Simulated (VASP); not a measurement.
# La3Ag (Pm-3m) in VASP: notebook, part 2 of 2

VASP 6.6.1. Earlier steps stand in the parts before.

## Step 5: Single point, PBEsol+D3(BJ)

This run uses another cell than the first one, of 31.62 Å³/atom.

The input, INCAR:

```
SYSTEM = La3Ag
PREC = Accurate
ENCUT = 520
EDIFF = 1E-7
ISMEAR = 0
SIGMA = 0.05
LREAL = .False.
LASPH = .True.
NELM = 100
ALGO = Normal
ISIF = 2
LWAVE = .False.
LCHARG = .True.
GGA = PS
IVDW = 12
LELF = .True.
LVHAR = .True.
NBANDS = 30
```

The input, KPOINTS:

```
regular mesh
0
Gamma
  5 5 5
  0 0 0
```

The input, POSCAR:

```
La3Ag
1.0
    5.0195020000      0.0000000000      0.0000000000
    0.0000000000      5.0195020000      0.0000000000
    0.0000000000      0.0000000000      5.0195020000
La Ag
3 1
Direct
    0.0000000000      0.5000000000      0.5000000000
    0.5000000000      0.0000000000      0.5000000000
    0.5000000000      0.5000000000      0.0000000000
    0.0000000000      0.0000000000      0.0000000000
```

Potentials or basis: VASP PAW PBE potentials, release 64 (La, Ag).

Command:

```sh
> cat potpaw_PBE.64/La/POTCAR potpaw_PBE.64/Ag/POTCAR > POTCAR
> mpirun -np 1 vasp_std > vasp.out
```

OUTCAR:

```text
SYSTEM = La3Ag
   PREC = Accurate
   ENCUT = 520
   EDIFF = 1E-7
   ISMEAR = 0
   LREAL = .False.
   LASPH = .True.
   NELM = 100
   ISIF = 2
   GGA = PS
   IVDW = 12
 IVDW          = 12

 ion  position               nearest neighbor table
   1  0.000  0.500  0.500-   2 3.55   3 3.55   4 3.55   3 3.55   4 3.55   2 3.55   4 3.55   4 3.55
                             2 3.55   3 3.55   3 3.55   2 3.55
   2  0.500  0.000  0.500-   1 3.55   3 3.55   4 3.55   3 3.55   4 3.55   1 3.55   3 3.55   3 3.55
                             1 3.55   4 3.55   4 3.55   1 3.55
   3  0.500  0.500  0.000-   1 3.55   2 3.55   4 3.55   1 3.55   2 3.55   2 3.55   4 3.55   2 3.55
                             1 3.55   4 3.55   1 3.55   4 3.55
   4  0.000  0.000  0.000-   1 3.55   2 3.55   3 3.55   1 3.55   2 3.55   1 3.55   3 3.55   1 3.55
                             2 3.55   3 3.55   2 3.55   3 3.55

  LATTYP: Found a simple cubic cell.
 ALAT       =     5.0195020000

  Lattice vectors:

 A1 = (   5.0195020000,   0.0000000000,   0.0000000000)
 A2 = (   0.0000000000,   5.0195020000,   0.0000000000)
 A3 = (   0.0000000000,   0.0000000000,   5.0195020000)

Analysis of symmetry for initial positions (statically):
=====================================================================
 Subroutine PRICEL returns:
 Original cell was already a primitive cell.

 Routine SETGRP: Setting up the symmetry group for a
 simple cubic supercell.

 Subroutine GETGRP returns: Found 48 space group operations
 (whereof 48 operations were pure point group operations)
 out of a pool of 48 trial point group operations.

The static configuration has the point symmetry O_h .

Analysis of symmetry for dynamics (positions and initial velocities):
=====================================================================
 Subroutine PRICEL returns:
 Original cell was already a primitive cell.

 Routine SETGRP: Setting up the symmetry group for a
 simple cubic supercell.

 Subroutine GETGRP returns: Found 48 space group operations
 (whereof 48 operations were pure point group operations)
 out of a pool of 48 trial point group operations.

The dynamic configuration has the point symmetry O_h .

 Subroutine INISYM returns: Found 48 space group operations
 (whereof 48 operations are pure point group operations),
 and found     1 'primitive' translations

----------------------------------------------------------------------------------------

                                     Primitive cell

  volume of cell :     126.4684

  direct lattice vectors                    reciprocal lattice vectors
     5.019502000  0.000000000  0.000000000     0.199222951  0.000000000  0.000000000
     0.000000000  5.019502000  0.000000000     0.000000000  0.199222951  0.000000000
     0.000000000  0.000000000  5.019502000     0.000000000  0.000000000  0.199222951

  length of vectors
     5.019502000  5.019502000  5.019502000     0.199222951  0.199222951  0.199222951

  position of ions in fractional coordinates (direct lattice)
     0.000000000  0.500000000  0.500000000
     0.500000000  0.000000000  0.500000000
     0.500000000  0.500000000  0.000000000
     0.000000000  0.000000000  0.000000000

  ion indices of the primitive-cell ions
   primitive index   ion index
                 1           1
                 2           2
                 3           3
                 4           4

[... 32 lines left out ...]
  0.400000  0.200000  0.000000     24.000000
  0.400000  0.400000  0.000000     12.000000
  0.200000  0.200000  0.200000      8.000000
  0.400000  0.200000  0.200000     24.000000
  0.400000  0.400000  0.200000     24.000000
  0.400000  0.400000  0.400000      8.000000
   k-points           NKPTS =     10   k-points in BZ     NKDIM =     10   number of bands    NBANDS=     30
   number of dos      NEDOS =    301   number of ions     NIONS =      4
   total plane-waves  NPLWV =  64000
   dimension x,y,z NGX =    40 NGY =   40 NGZ =   40
   dimension x,y,z NGXF=    80 NGYF=   80 NGZF=   80
   ions per type =               3   1
   NGX,Y,Z   is equivalent  to a cutoff of  13.25, 13.25, 13.25 a.u.
   NGXF,Y,Z  is equivalent  to a cutoff of  26.50, 26.50, 26.50 a.u.
 SYSTEM =  La3Ag
   PREC   = accura    normal or accurate (medium, high low for compatibility)
   ISTART =      0    job   : 0-new  1-cont  2-samecut
   ICHARG =      2    charge: 1-file 2-atom 10-const
   ISPIN  =      1    spin polarized calculation?
   LNONCOLLINEAR =      F non collinear calculations
   LSORBIT =      F    spin-orbit coupling
   LASPH  =      T    aspherical Exc in radial PAW
   ENCUT  =  520.0 eV  38.22 Ry    6.18 a.u.   9.33  9.33  9.33*2*pi/ulx,y,z
   NELM   =    100;   NELMIN=  2; NELMDL= -5     # of ELM steps
   EDIFF  = 0.1E-06   stopping-criterion for ELM
   LREAL  =      F    real-space projection
   EDIFFG = 0.1E-05   stopping-criterion for IOM
   NSW    =      0    number of steps for IOM
   IBRION =     -1    ionic relax: 0-MD 1-quasi-New 2-CG
   NFREE  =      0    steps in history (QN), initial steepest desc. (CG)
   ISIF   =      2    stress and relaxation
   ISYM   =      2    0-nonsym 1-usesym 2-fastsym
   POTIM  = 0.5000    time-step for ionic-motion
   TEBEG  =    0.0;   TEEND  =   0.0 temperature during run
   PSTRESS=    0.0 pullay stress
   NELECT =      44.0000    total number of electrons
   NUPDOWN=      -1.0000    fix difference up-down
   EMIN   =  10.00;   EMAX   =-10.00  energy-range for DOS
   EFERMI =   0.00;   METHOD = LEGACY
   ISMEAR =     0;   SIGMA  =   0.05  broadening in eV -4-tet -1-fermi 0-gaus
   EFERMI_NEDOS =   21; number of points for ismear=-14 and -15
   IALGO  =     38    algorithm
   IMIX   =      4    mixing-type and parameters
     AMIX     =   0.40;   BMIX     =  1.00
     AMIX_MAG =   1.60;   BMIX_MAG =  1.00
  volume/ion in A,a.u.               =      31.62       213.36
  Fermi-wavevector in a.u.,A,eV,Ry     =   1.151415  2.175858 18.038002  1.325756
  Thomas-Fermi vector in A             =   2.288072
   LORBIT       =      0    0 simple, 1 ext, 2 COOP (PROOUT), +10 PAW based schemes
   GGA     = PS    functional components
   LHFCALC =     F    Hartree Fock is set to
   AEXX    =    0.0000 exact exchange contribution
   IVDW    =    12    specifies the selected vdW correction
   LEPSILON=     F    determine dielectric tensor
   LRPA    =     F    only Hartree local field effects (RPA)
 non-spin polarized calculation
 Gauss-broadening in eV      SIGMA  =   0.05
  energy-cutoff  :      520.00
  volume of cell :      126.47
 maximum number of plane-waves:      3430
 NGX is ok and might be reduce to    40
   NGX = 19   NGY = 19   NGZ = 19

 number of electron      43.9999996 magnetization

 Free energy of the ion-electron system (eV)
  ---------------------------------------------------
  ext. energy  EPLUGINS =         0.00000000
  ---------------------------------------------------
  free energy    TOTEN  =       -19.27101393 eV

  energy without entropy =      -19.26514122  energy(sigma->0) =      -19.26807758

 E-fermi :   7.7930     XC(G=0): -10.1152

 val. band max:        7.7567006738   @ k =   0.4000   0.2000   0.0000
 cond. band min:       7.8776763714   @ k =   0.2000   0.0000   0.0000
 fundamental gap:      0.1209756976
 Fermi energy:         7.7930376846

 k-point     1 :       0.0000    0.0000    0.0000
  band No.  band energies     occupation
      1     -25.0350      2.00000
      2     -24.6793      2.00000
      3     -24.6793      2.00000
      4      -9.2852      2.00000
      5      -9.2852      2.00000
      6      -9.2852      2.00000
[... 319 lines left out ...]
     29       9.4160      0.00000
     30       9.6428      0.00000

------------------------ aborting loop because EDIFF is reached ----------------------------------------

 Edisp (eV)   -2.03666

 E8    (eV) :    -1.5433

  FORCE on cell =-STRESS in cart. coord.  units (eV):
  Direction    XX          YY          ZZ          XY          YZ          ZX
  --------------------------------------------------------------------------------------
  -------------------------------------------------------------------------------------
  Total      -4.38467    -4.38467    -4.38467     0.00000     0.00000    -0.00000
  in kB     -55.54769   -55.54769   -55.54769     0.00000     0.00000    -0.00000
  external pressure =      -55.55 kB  Pullay stress =        0.00 kB

 VOLUME and BASIS-vectors are now :
 -----------------------------------------------------------------------------
  energy-cutoff  :      520.00
  volume of cell :      126.47
      direct lattice vectors                 reciprocal lattice vectors
     5.019502000  0.000000000  0.000000000     0.199222951  0.000000000  0.000000000
     0.000000000  5.019502000  0.000000000     0.000000000  0.199222951  0.000000000
     0.000000000  0.000000000  5.019502000     0.000000000  0.000000000  0.199222951

 POSITION                                       TOTAL-FORCE (eV/Angst)
 -----------------------------------------------------------------------------------
      0.00000      2.50975      2.50975         0.000000      0.000000      0.000000
      2.50975      0.00000      2.50975         0.000000      0.000000      0.000000
      2.50975      2.50975      0.00000         0.000000      0.000000      0.000000
      0.00000      0.00000      0.00000         0.000000      0.000000      0.000000
 -----------------------------------------------------------------------------------
    total drift:                                0.000000     -0.000000     -0.000000

  FREE ENERGIE OF THE ION-ELECTRON SYSTEM (eV)
  ---------------------------------------------------
  free  energy   TOTEN  =       -21.3076751337 eV

  energy  without entropy=      -21.3018024175  energy(sigma->0) =      -21.30473878
```

OSZICAR:

```text
N       E                     dE             d eps       ncg     rms          rms(c)
DAV:   1     0.512491133666E+03    0.51249E+03   -0.15763E+04   600   0.210E+03
DAV:   2     0.793972085331E+02   -0.43309E+03   -0.42180E+03   880   0.363E+02
DAV:   3    -0.399103899896E+01   -0.83388E+02   -0.80611E+02   936   0.192E+02
DAV:   4    -0.188673132568E+02   -0.14876E+02   -0.14295E+02  1184   0.786E+01
DAV:   5    -0.207491805344E+02   -0.18819E+01   -0.17964E+01  1176   0.299E+01    0.966E+00
DAV:   6    -0.198801946937E+02    0.86899E+00   -0.38647E+01  1056   0.357E+01    0.921E+00
DAV:   7    -0.193541065405E+02    0.52609E+00   -0.51041E+00  1064   0.150E+01    0.222E+00
DAV:   8    -0.192775042725E+02    0.76602E-01   -0.65766E-01  1096   0.447E+00    0.103E+00
DAV:   9    -0.192717150184E+02    0.57893E-02   -0.66300E-02  1160   0.160E+00    0.286E-01
DAV:  10    -0.192709420514E+02    0.77297E-03   -0.59374E-03  1144   0.531E-01    0.408E-02
DAV:  11    -0.192710013800E+02   -0.59329E-04   -0.66125E-04  1136   0.182E-01    0.387E-02
DAV:  12    -0.192710073125E+02   -0.59324E-05   -0.11376E-04  1064   0.720E-02    0.139E-02
DAV:  13    -0.192710125716E+02   -0.52592E-05   -0.54810E-05  1136   0.457E-02    0.683E-03
DAV:  14    -0.192710137714E+02   -0.11998E-05   -0.98876E-06  1160   0.190E-02    0.213E-03
DAV:  15    -0.192710140249E+02   -0.25352E-06   -0.30883E-06  1096   0.114E-02    0.998E-04
DAV:  16    -0.192710138842E+02    0.14070E-06   -0.29853E-07   760   0.458E-03    0.386E-04
DAV:  17    -0.192710139344E+02   -0.50219E-07   -0.49361E-08   480   0.277E-03
   1 F= -.21307675E+02 E0= -.21304739E+02  d E =-.587272E-02
```

Wall time 2.3 min (1 thread of Intel Xeon 8259CL, shared host); peak memory 0.27 GiB.

Results:

- Free energy: -21.3077 eV
- Pressure: -5.6 GPa
- Band gap on the k mesh: zero (bands 22 and 23 overlap by 0.93 eV)
- Dispersion energy per atom: -0.509 eV

Caveat: three body term missing; the cell stands under tension; the PAW data sets were made with another functional, which shifts forces and pressure a little; spin-orbit coupling is left out, which moves the levels of the heavy elements.

## Step 6: The runs side by side

```tsv
cell	gap on the mesh (eV)	pressure (GPa)
a = 4.882 Å, 4 atoms	none	-3.0
a = 4.929 Å, 4 atoms	none	-4.0
a = 4.974 Å, 4 atoms	none	-4.8
a = 5.020 Å, 4 atoms	none	-5.6
```

Alike in all rows: task single point; level PBEsol+D3(BJ); potentials or basis VASP PAW PBE potentials, release 64 (La, Ag); no spin polarisation; k mesh 5 × 5 × 5; cutoff (eV) 520; smearing gaussian 0.05 eV.

Caveats: three body term missing; the cell stands under tension; the PAW data sets were made with another functional, which shifts forces and pressure a little; spin-orbit coupling is left out, which moves the levels of the heavy elements.

Absolute energies hang on the potentials; compare differences alone.

The gap in the log of VASP goes by the Fermi energy; the results here count the filled bands.